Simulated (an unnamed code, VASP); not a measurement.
# BAs in two plane-wave programs, part 2 of 2

One calculation is typed for both programs; each brings its own data sets. How far apart do they land? The cell is taken from a series of runs on this material, whose earlier steps may have relaxed, scaled, displaced or heated it; both programs get it as it stands.

VASP 6.6.1 and the unnamed code.

So far: Starting point; VASP: zone-centre phonons, PBE, pair 1.

## (3) the unnamed code: zone-centre phonons, PBE, pair 1

Level of this step: the unnamed code beside VASP: Kohn-Sham DFT, plane waves, PBE (unnamed code).

The unnamed code runs on its PAW soft_1 files.

The same cell, functional and mesh now go to the unnamed code, which takes its cutoff from its data sets.

File input.yaml:

```yaml
crystal:
  lattice:
    - [-0.0385930014, 2.4141642902, 2.4141642902]
    - [2.4141642902, -0.0385930014, 2.4141642902]
    - [2.4141642902, 2.4141642902, -0.0385930014]
  atoms:
    - { symbol: B, position: [0.0006216099, 0.0006216099, 0.0006216099] }
    - { symbol: As, position: [0.7493783901, 0.7493783901, 0.7493783901] }
kpoints:
  mp_grid: { grid: [12, 12, 12] }
hamiltonian:
  xc: pbe
  pseudopotentials: { kind: paw, paw: { folder: soft_1 } }
scf:
  occupations: { method: fixed }
output:
  eigenvalues: true
phonons:
  method: dfpt
  dielectric: true
  rigid_motions: translations
```

Run with:

```
> dft run input.yaml --threads 4 --pin off --max-ram 10240MiB --backend cpu --events-out ev --progress --plain --runs-dir out
```

Numbers of over 12 decimals in the logs are rounded to 6 here.

What it wrote:

```text
Engine: dft, aarch64-unknown-linux-gnu
Pseudopotentials: kind: paw
Pseudopotential: B, paw, valence charge 3, recommended cutoff 420 eV (normal), soft_1/B.paw
Pseudopotential: As, paw, valence charge 15, recommended cutoff 420 eV (normal), soft_1/As.paw
Functional definition: PBE
  parameter kappa = 0.804
  parameter beta = 0.066725
  exchange = pbe_x(kappa = kappa, mu = beta*pi^2/3)
  correlation = pbe_c(beta = beta)
Crystal: 2 atoms, lattice volume = 28.815 Å³
Basis set: ecut = 420 eV, 543 PW (Γ), exchange–correlation on 48×48×48 points (8 copies of the dense FFT grid, shifted against one another)
Bands: 13, of which v1, the nominal top of the filled ones, is band 9 counted from 1 (8 counted from 0)
Symmetry: 6 space group operations
k-points: 476 of 1728 (irreducible under 2 space group operations, time reversal used)
Non-local potential: B, projectors of the file, l = 0: 2, l = 1: 2, l = 2: 1
Non-local potential: As, projectors of the file, l = 0: 2, l = 1: 2, l = 2: 3, l = 3: 1
PAW form: soft (Blöchl's): semilocal exchange-correlation on the pseudo side does not see the compensation charge
PAW one-centre angular grid: B, 110 points (default); XC on 64 Gauss nodes
PAW one-centre angular grid: As, 590 points (default); XC on 64 Gauss nodes
Initial density: superposition of atomic densities (chi_scale 0.1, normalization cell, long waves kept (reshape's long-wave potential 0.00 eV rms))
Initial wavefunctions: pseudopotential atomic-orbital guess
Functional: x = pbe(κ = 0.804, μ = 0.219515), c = pbe(β = 0.066725)
SCF iter   1: F=—  HF=-5012.631457 eV  |F-HF|=—  |Δ(HF+E_count)|=         —  Δρ=7.10e-2  dr2=1.91e0  ethr=3.10e-3  ⟨swp⟩=4.4  Hψ=31454  notcnv=0  defer=542
preconditioner: auto → none  [insulator: Δε(μ)=1.647 eV  Ē_g=11.982 eV  n_scr=8 (ndim 8)  ℏωp=19.6 eV  f_vac=0.000  ε∞_Penn≈3.7]
SCF iter   2: F=—  HF=-5012.121700 eV  |F-HF|=—  |Δ(HF+E_count)|=   5.10e-1  Δρ=2.50e-2  dr2=1.63e-1  ethr=3.10e-3  ⟨swp⟩=2.5  Hψ=13445  notcnv=0  defer=718
SCF iter   3: F=—  HF=-5012.089600 eV  |F-HF|=—  |Δ(HF+E_count)|=   3.21e-2  Δρ=1.10e-2  dr2=2.37e-2  ethr=9.04e-4  ⟨swp⟩=2.3  Hψ=9351  notcnv=0  defer=906
SCF iter   4: F=—  HF=-5012.089123 eV  |F-HF|=—  |Δ(HF+E_count)|=   4.77e-4  Δρ=3.97e-3  dr2=3.48e-3  ethr=1.32e-4  ⟨swp⟩=2.9  Hψ=10194  notcnv=0  defer=942
SCF iter   5: F=—  HF=-5012.088566 eV  |F-HF|=—  |Δ(HF+E_count)|=   5.58e-4  Δρ=7.92e-4  dr2=1.19e-4  ethr=1.93e-5  ⟨swp⟩=3.0  Hψ=11426  notcnv=0  defer=946
SCF iter   6: F=—  HF=-5012.088591 eV  |F-HF|=—  |Δ(HF+E_count)|=   2.56e-5  Δρ=9.64e-5  dr2=1.60e-6  ethr=6.63e-7  ⟨swp⟩=3.0  Hψ=11032  notcnv=0  defer=729
SCF iter   7: F=—  HF=-5012.088593 eV  |F-HF|=—  |Δ(HF+E_count)|=   1.77e-6  Δρ=8.17e-6  dr2=1.27e-8  ethr=8.87e-9  ⟨swp⟩=2.0  Hψ=8092  notcnv=0
SCF iter   8: F=—  HF=-5012.088593 eV  |F-HF|=—  |Δ(HF+E_count)|=   2.10e-8  Δρ=1.29e-6  dr2=4.21e-10  ethr=7.07e-11  ⟨swp⟩=2.0  Hψ=8100  notcnv=0
SCF iter   9: F=-5012.088593 eV  HF=-5012.088593 eV  |F-HF|=1.09e-11  |Δ(HF+E_count)|=  2.02e-10  Δρ=2.39e-7  dr2=9.54e-12  ethr=1.00e-12  ⟨swp⟩=8.0  Hψ=37406  notcnv=0
SCF 1 converged in 9 iterations: F = -5012.088593 eV  dr2 = 9.54e-12
  greatest PAW one-centre occupation: 0.999 electrons in one spin orbital (limit 2), on the As atom at site 1 (counted from 0), in its partial waves of l = 2
NSCF: frozen V_eff on 5 k-points
DFPT response loops at Γ: preconditioner auto → none (the input reference at scf.mixing.eps_inf says where Resta's filter doesn't serve); β = 0.50; Broyden in place of MSR1
── the response to a field inside a basis, on 12×12×12 k-points: an SCF that follows is theirs, and a resumed run solves both again ──
Bands: 10, of which v1, the nominal top of the filled ones, is band 9 counted from 1 (8 counted from 0)
k-points: 182 of 1728 (time reversal used)
Initial density: handed on by an earlier stage of this run
Initial wavefunctions: pseudopotential atomic-orbital guess (no wavefunctions were taken with the density)
Eigensolver: Dense (182 Hₖ)
SCF iter   1: F=—  HF=-5012.087805 eV  |F-HF|=—  |Δ(HF+E_count)|=         —  Δρ=1.14e-4  dr2=9.14e-7  ethr=1.00e-1
preconditioner: auto → none  [insulator: Δε(μ)=1.410 eV  Ē_g=9.360 eV  n_scr=8 (ndim 8)  ℏωp=19.6 eV  f_vac=0.003  ε∞_Penn≈5.4]
SCF iter   2: F=—  HF=-5012.087806 eV  |F-HF|=—  |Δ(HF+E_count)|=   1.45e-6  Δρ=6.16e-5  dr2=2.99e-7  ethr=5.08e-9
SCF iter   3: F=-5012.087807 eV  HF=-5012.087807 eV  |F-HF|=1.23e-8  |Δ(HF+E_count)|=   5.86e-7  Δρ=1.16e-5  dr2=2.22e-8  ethr=1.66e-9
SCF 1 converged in 3 iterations: F = -5012.087807 eV  dr2 = 2.22e-8
DFPT response loops at Γ: mixed as the last ones told, above
SCF converged after 9 iterations
Free energy (F): -5012.088593 eV
Harris-Foulkes:  -5012.088593 eV  (|F-HF|=1.09e-11)
Internal energy: -5012.088593 eV  (E = F + TS)
E sigma→0 (E₀):  -5012.088593 eV
Fermi energy:    9.948292 eV
--- Per-component energies (eV) ---
  E_band       = -230.752574
  E_kinetic    = 144.512600
  E_local      = -2003.915189  (includes V_loc(G=0)·N_el)
  E_nonlocal   = -384.213330
  E_hartree    = 1120.304484
  E_xc         = -102.476960
  E_vxc        = -111.487105  (∫ρ·V_xc dr)
  E_paw        = -2092.406939  (= ΣΔE_a)
  E_vpaw       = -116.258521  (= ΣTr[D̂ρ^β])
  E_aug_tail   = -0.000001  (compensation charges beyond the density's cutoff)
  E_ewald      = -1693.893258
  E_smearing   = -0.000000  (= −TS)
  E_closure    = 0.000000  (closes the sum)
  Σ components = -5012.088593   (vs F -5012.088593, Δ=0.00e0)
--- Band table (eV; the first three rows and the last of 476) ---
  k-point 0: bands = [... 5 lower, -5.0517, 9.8066, 9.8066, 9.9483, 12.9497, 12.9497, 13.1446, 13.9965]
  k-point 1: bands = [... 5 lower, -4.9449, 8.7791, 9.6106, 9.7321, 13.0528, 13.2166, 13.5446, 14.5813]
  k-point 2: bands = [... 5 lower, -4.6286, 6.9230, 9.1925, 9.2985, 12.9373, 13.7874, 14.0779, 15.9957]
  k-point 475: bands = [... 5 lower, -2.2189, 1.4836, 7.9817, 7.9817, 11.9297, 14.4623, 14.4623, 18.4945]
--- Phonons (Γ-DFPT): 2 representative perturbations + reference, on 476 of 1728 k-points (Σ response iterations 6) ---
  k mesh reduced under 2 symmetry operations, with k and −k counted as one. Each operation leaves every solved perturbation unchanged. A smaller set is not considered because the run solves the response to a homogeneous field
  ASR residual: 1.604e-4 → 0.000e0 eV/Å²; symmetrization residual: 4.120e-7 eV/Å²
  ASR residual per site (eV/Å²): 1.55e-5 1.60e-4
  Γ frequencies (cm⁻¹): 0.00 0.00 0.00 644.73 644.73 670.02
  ε∞ (high-frequency dielectric tensor):
       10.059065    -0.166393    -0.166393
       -0.166393    10.059065    -0.166393
       -0.166393    -0.166393    10.059065
  ε⁰ (static dielectric tensor: ions relaxed, cell fixed):
       10.106826    -0.161577    -0.161577
       -0.161577    10.106826    -0.161577
       -0.161577    -0.161577    10.106826
  ε⁰ − ε∞ (ionic part):
        0.047760     0.004816     0.004816
        0.004816     0.047760     0.004816
        0.004816     0.004816     0.047760
  softest optical mode at Γ: 644.73 cm⁻¹; the repairs (sum rule, projections) moved no ω² at Γ by more than (0.82 cm⁻¹)²
  Born effective charges Z* (e; rows j = field, columns β = displacement):
    site 0:
        -0.33535   -0.02110   -0.02110
        -0.02110   -0.33535   -0.02110
        -0.02110   -0.02110   -0.33535
    site 1:
         0.33535    0.02110    0.02110
         0.02110    0.33535    0.02110
         0.02110    0.02110    0.33535
  Z* charge neutrality: 3.039e-3 e pre-enforcement
  solved inside a basis spanned on kpoints, on 12×12×12 k-points, its susceptibility summed on 16×16×16: ε∞ is read to err by 3.6e-2, Z* by 1.8e-2 e (field_mesh: kpoints solves on kpoints); Z* is corrected for what the basis lacks
  optical modes at Γ without the LO–TO term, one row a degenerate level:
      ω (cm⁻¹)  modes    IR ((D/Å)²/amu)
        644.73      2             0.4823
        670.02      1             0.3481
  optical modes at Γ + LO–TO along q̂ = [1.0000, 0.0000, 0.0000]:
      ω (cm⁻¹)  modes    IR ((D/Å)²/amu)
        644.73      1             0.2412
        645.62      1             0.2413
        670.68      1             0.3480
  optical modes at Γ + LO–TO along q̂ = [0.0000, 1.0000, 0.0000]:
      ω (cm⁻¹)  modes    IR ((D/Å)²/amu)
        644.73      1             0.2412
        645.62      1             0.2413
        670.68      1             0.3480
  optical modes at Γ + LO–TO along q̂ = [0.0000, 0.0000, 1.0000]:
      ω (cm⁻¹)  modes    IR ((D/Å)²/amu)
        644.73      1             0.2412
        645.62      1             0.2413
        670.68      1             0.3480
```

It took 26 s on 4 threads of Arm Neoverse V2, shared host; peak memory 0.9 GiB.

The column dr2 measures how far the density is from self-consistency, as an energy; F and HF (Harris–Foulkes) agree once it is small.

## (4) Differences

Known differences besides the potentials themselves: fixed occupations in the unnamed code, narrow Gaussian smearing in VASP; VASP's response is taken on the typed mesh, the unnamed code refines its own for the field response alone; the data sets hold 18 valence electrons in the unnamed code (on its PAW soft_1 files) and 8 in VASP; the cutoff is 420 eV in the unnamed code and 500 eV in VASP. Total energies have different zeros and are not compared.

The two programs side by side:

| quantity | unnamed code | VASP | difference |
| --- | --- | --- | --- |
| ε∞ xx | 10.06 | 10.08 | -0.25 % |
| ε∞ yy | 10.06 | 10.08 | -0.25 % |
| ε∞ zz | 10.06 | 10.08 | -0.25 % |
| Born charge of B1 (mean of the diagonal) (e) | -0.34 | -0.36 | +0.03 |
| Born charge of As2 (mean of the diagonal) (e) | 0.34 | 0.36 | -0.03 |
| optical mode 1 to 2 (cm⁻¹) | 644.7 | 649.2 | -0.68 % |
| optical mode 3 (cm⁻¹) | 670.0 | 674.6 | -0.68 % |

Modes are paired by rising frequency, not by their patterns, so a pair may set unlike modes beside each other; they are those without the splitting of longitudinal modes.

## (5) VASP: zone-centre phonons, PBE, pair 2

Second derivatives magnify differences that forces hide, and they need a tight electronic threshold. The cell compared in this pair holds 29.33 Å³, against 28.82 Å³ for the pair before.

File INCAR:

```
SYSTEM = BAs
PREC = Accurate
ENCUT = 500
EDIFF = 1E-08
NELM = 120
ISMEAR = 0
SIGMA = 0.01
LREAL = .FALSE.
ALGO = Normal
GGA = PE
NBANDS = 10
LORBIT = 11
LWAVE = .FALSE.
LCHARG = .FALSE.
ISIF = 2
IBRION = 8
LEPSILON = .TRUE.
LASPH = .TRUE.
GGA_COMPAT = .FALSE.
EFERMI = MIDGAP
KPAR = 2
```

File POSCAR:

```
BAs
1.0
   -0.0576756407      2.4191282910      2.4191282910
    2.4191282910     -0.0576756407      2.4191282910
    2.4191282910      2.4191282910     -0.0576756407
B As
1 1
Direct
    0.0008876587      0.0008876587      0.0008876587
    0.7491123413      0.7491123413      0.7491123413
```

File KPOINTS:

```
Automatic mesh
0
Gamma
12 12 12
0 0 0
```

Potentials, in the order of the species: B and As (PBE family, release 64).

Run with:

```
> mpirun -np 2 vasp_std
```

What it wrote:

```text
[... set-up lines as in an earlier step ...]
 entering main loop
       N       E                     dE             d eps       ncg     rms          rms(c)
DAV:   1     0.112641291376E+02    0.11264E+02   -0.37002E+03  3796   0.681E+02
DAV:   2    -0.112519917853E+02   -0.22516E+02   -0.21647E+02  5224   0.102E+02
DAV:   3    -0.118740534086E+02   -0.62206E+00   -0.62085E+00  4548   0.168E+01
DAV:   4    -0.118759212814E+02   -0.18679E-02   -0.18678E-02  4578   0.101E+00
[...]
DAV:  13    -0.113677621042E+02   -0.54434E-07   -0.81239E-08  5112   0.200E-03    0.793E-04
DAV:  14    -0.113677622082E+02   -0.10397E-06   -0.15117E-08  4114   0.909E-04    0.931E-05
DAV:  15    -0.113677622139E+02   -0.57319E-08   -0.37621E-10  2400   0.148E-04
   1 F= -.11367762E+02 E0= -.11367762E+02  d E =0.000000E+00
 Linear response reoptimize wavefunctions to high precision
DAV:   1    -0.113677622101E+02    0.37698E-08   -0.52785E-11  2768   0.596E-05
DAV:   2    -0.113677622101E+02    0.35243E-11   -0.28562E-12  2236   0.113E-05
 Linear response G [H, r] |phi>, progress :
  Direction:   1
[...]
RMM:  11    -0.391456202851E-01   -0.11675E-08   -0.65857E-09 15211   0.699E-06    0.161E-07
 first order change of Fermi-energy   0.18455E+01
 force on displaced ion       1 direction 1 : -14.497  -0.590  -0.590
 Born effective charge ion    1 direction 1 :  -0.310  -0.032  -0.032
 Linear response progress:
  Degree of freedom:   2/  2
       N       E                     dE             d eps       ncg     rms          rms(c)
RMM:   1    -0.390406266244E-01   -0.39041E-01    0.37249E-02 23141   0.114E+00
RMM:   2    -0.371974521156E-01    0.18432E-02   -0.69563E-04 15117   0.214E-01    0.915E-02
RMM:   3    -0.370635894468E-01    0.13386E-03    0.44493E-06 16264   0.309E-02    0.544E-02
RMM:   4    -0.370343453565E-01    0.29244E-04    0.29827E-06 15865   0.370E-02    0.383E-03
[...]
RMM:   9    -0.370370839530E-01   -0.89814E-07    0.61428E-08 17394   0.337E-05    0.698E-06
RMM:  10    -0.370370943657E-01   -0.10413E-07    0.47666E-08 17283   0.144E-05    0.925E-07
RMM:  11    -0.370370971814E-01   -0.28157E-08    0.37560E-08 15188   0.490E-06    0.291E-07
 first order change of Fermi-energy  -0.18452E+01
 force on displaced ion       2 direction 1 : -14.499  -0.590  -0.590
 Born effective charge ion    2 direction 1 :   0.304   0.032   0.032
 Born effective charges drift removed
 Linear response finished
```

From OUTCAR (step 5):

```text
  Total       -1.0359393     -1.0359393     -1.0359393      0.5640856      0.5640856      0.5640856
  in kB      -56.5953753    -56.5953753    -56.5953753     30.8170908     30.8170908     30.8170908
  external PRESSURE =     -56.5953753 kB  Pullay stress =       0.0000000 kB

 POSITION                                       TOTAL-FORCE (eV/Angst)
 -----------------------------------------------------------------------------------
      0.00424      0.00424      0.00424         0.004975      0.004975      0.004975
      3.58119      3.58119      3.58119        -0.004975     -0.004975     -0.004975
 -----------------------------------------------------------------------------------
    total drift:                                0.000079      0.000079      0.000079

 MACROSCOPIC STATIC DIELECTRIC TENSOR (including local field effects in DFT)
 ------------------------------------------------------
          10.219723    -0.251459    -0.251459
          -0.251459    10.219723    -0.251459
          -0.251459    -0.251459    10.219723
 ------------------------------------------------------

 MACROSCOPIC STATIC DIELECTRIC TENSOR IONIC CONTRIBUTION
 ------------------------------------------------------
           0.040538     0.006718     0.006718
           0.006718     0.040538     0.006718
           0.006718     0.006718     0.040538
 ------------------------------------------------------

[... 1 part as in an earlier step ...]

[... 1 further part left out ...]
```

## (6) the unnamed code: zone-centre phonons, PBE, pair 2

The same cell, functional and mesh now go to the unnamed code, which takes its cutoff from its data sets.

The cell is taken from a series of runs on this material, whose earlier steps may have relaxed, scaled, displaced or heated it; both programs get it as it stands.

input.yaml, the sections that differ from step 3:

```yaml
crystal:
  lattice:
    - [-0.0576756407, 2.419128291, 2.419128291]
    - [2.419128291, -0.0576756407, 2.419128291]
    - [2.419128291, 2.419128291, -0.0576756407]
  atoms:
    - { symbol: B, position: [0.0008876587, 0.0008876587, 0.0008876587] }
    - { symbol: As, position: [0.7491123413, 0.7491123413, 0.7491123413] }
# kpoints, hamiltonian, scf, output, phonons: as in step 3
```

Run with:

```
> dft run input.yaml --threads 4 --pin off --max-ram 10240MiB --backend cpu --events-out ev --progress --plain --runs-dir out
```

What it wrote:

```text
[...]
Crystal: 2 atoms, lattice volume = 29.327 Å³
Basis set: ecut = 420 eV, 561 PW (Γ), exchange–correlation on 48×48×48 points (8 copies of the dense FFT grid, shifted against one another)
Bands: 13, of which v1, the nominal top of the filled ones, is band 9 counted from 1 (8 counted from 0)
Symmetry: 6 space group operations
k-points: 476 of 1728 (irreducible under 2 space group operations, time reversal used)
[...]
optical modes at Γ + LO–TO along q̂ = [1.0000, 0.0000, 0.0000]:
      ω (cm⁻¹)  modes    IR ((D/Å)²/amu)
[...]
optical modes at Γ + LO–TO along q̂ = [0.0000, 1.0000, 0.0000]:
      ω (cm⁻¹)  modes    IR ((D/Å)²/amu)
[...]
667.71      1             0.2907
  optical modes at Γ + LO–TO along q̂ = [0.0000, 0.0000, 1.0000]:
      ω (cm⁻¹)  modes    IR ((D/Å)²/amu)
        628.37      1             0.1517
        628.94      1             0.1517
        667.71      1             0.2907
[key lines of the parts left out:]
SCF converged after 9 iterations
Free energy (F): -5012.060913 eV
Fermi energy:    9.718536 eV
```

Run time: 26 s. Hardware: 4 threads of Arm Neoverse V2, shared host; peak memory 0.91 GiB.

## (7) Differences

What differs besides the data sets and the points named for the pairs above, as far as they apply: the data sets hold 18 valence electrons in the unnamed code (on its PAW soft_1 files) and 8 in VASP. Total energies have different zeros and are not compared.

Both answers:

| quantity | unnamed code | VASP | difference |
| --- | --- | --- | --- |
| ε∞ xx | 10.19 | 10.22 | -0.28 % |
| ε∞ yy | 10.19 | 10.22 | -0.28 % |
| ε∞ zz | 10.19 | 10.22 | -0.28 % |
| Born charge of B1 (mean of the diagonal) (e) | -0.28 | -0.31 | +0.03 |
| Born charge of As2 (mean of the diagonal) (e) | 0.28 | 0.31 | -0.03 |
| optical mode 1 to 2 (cm⁻¹) | 628.4 | 632.7 | -0.68 % |
| optical mode 3 (cm⁻¹) | 667.2 | 671.7 | -0.68 % |

Modes are paired by rising frequency, not by their patterns, so a pair may set unlike modes beside each other; they are those without the splitting of longitudinal modes.

## (8) What came out

```
r.m.s. difference of the optical zone-centre modes, each program's sorted by frequency (zone-centre phonons, PBE, pair 1) : 4.5 cm⁻¹
difference in optical mode 1 to 2 (zone-centre phonons, PBE, pair 1)                                                      : -0.7 %
r.m.s. difference of the optical zone-centre modes, each program's sorted by frequency (zone-centre phonons, PBE, pair 2) : 4.4 cm⁻¹
difference in optical mode 1 to 2 (zone-centre phonons, PBE, pair 2)                                                      : -0.7 %
```

In words: The r.m.s. difference of the optical zone-centre modes, each program's sorted by frequency is 4.5 cm⁻¹ (zone-centre phonons, PBE, pair 1). The data sets hold unlike numbers of valence electrons (18 in the unnamed code and 8 in VASP), so part of the differences may come from the potentials. Among the rows given in per cent, the largest difference of the zone-centre phonons, PBE, pair 1 pair is in optical mode 1 to 2, -0.7 %. Among the rows given in per cent, the largest difference of the zone-centre phonons, PBE, pair 2 pair is in optical mode 1 to 2, -0.7 %. Such differences can come from data sets, numerical settings and the points named under the comparisons, not from the functional's error against experiment.

[Lines on the potential files, build, host, timing and source positions are cut from VASP's logs without a mark.]

[Logs are printed without paths, hosts, clocks, repeated set-up lines and the standing remarks that a program may print on its own settings, such as how far it seeks lower states.]

[Hosts, paths, dates, database ids (printed as entryN), source tags and the programs' standing remarks are cut or masked in the printed files.]

[VASP runs that did not converge can be left out without a line of their own.]
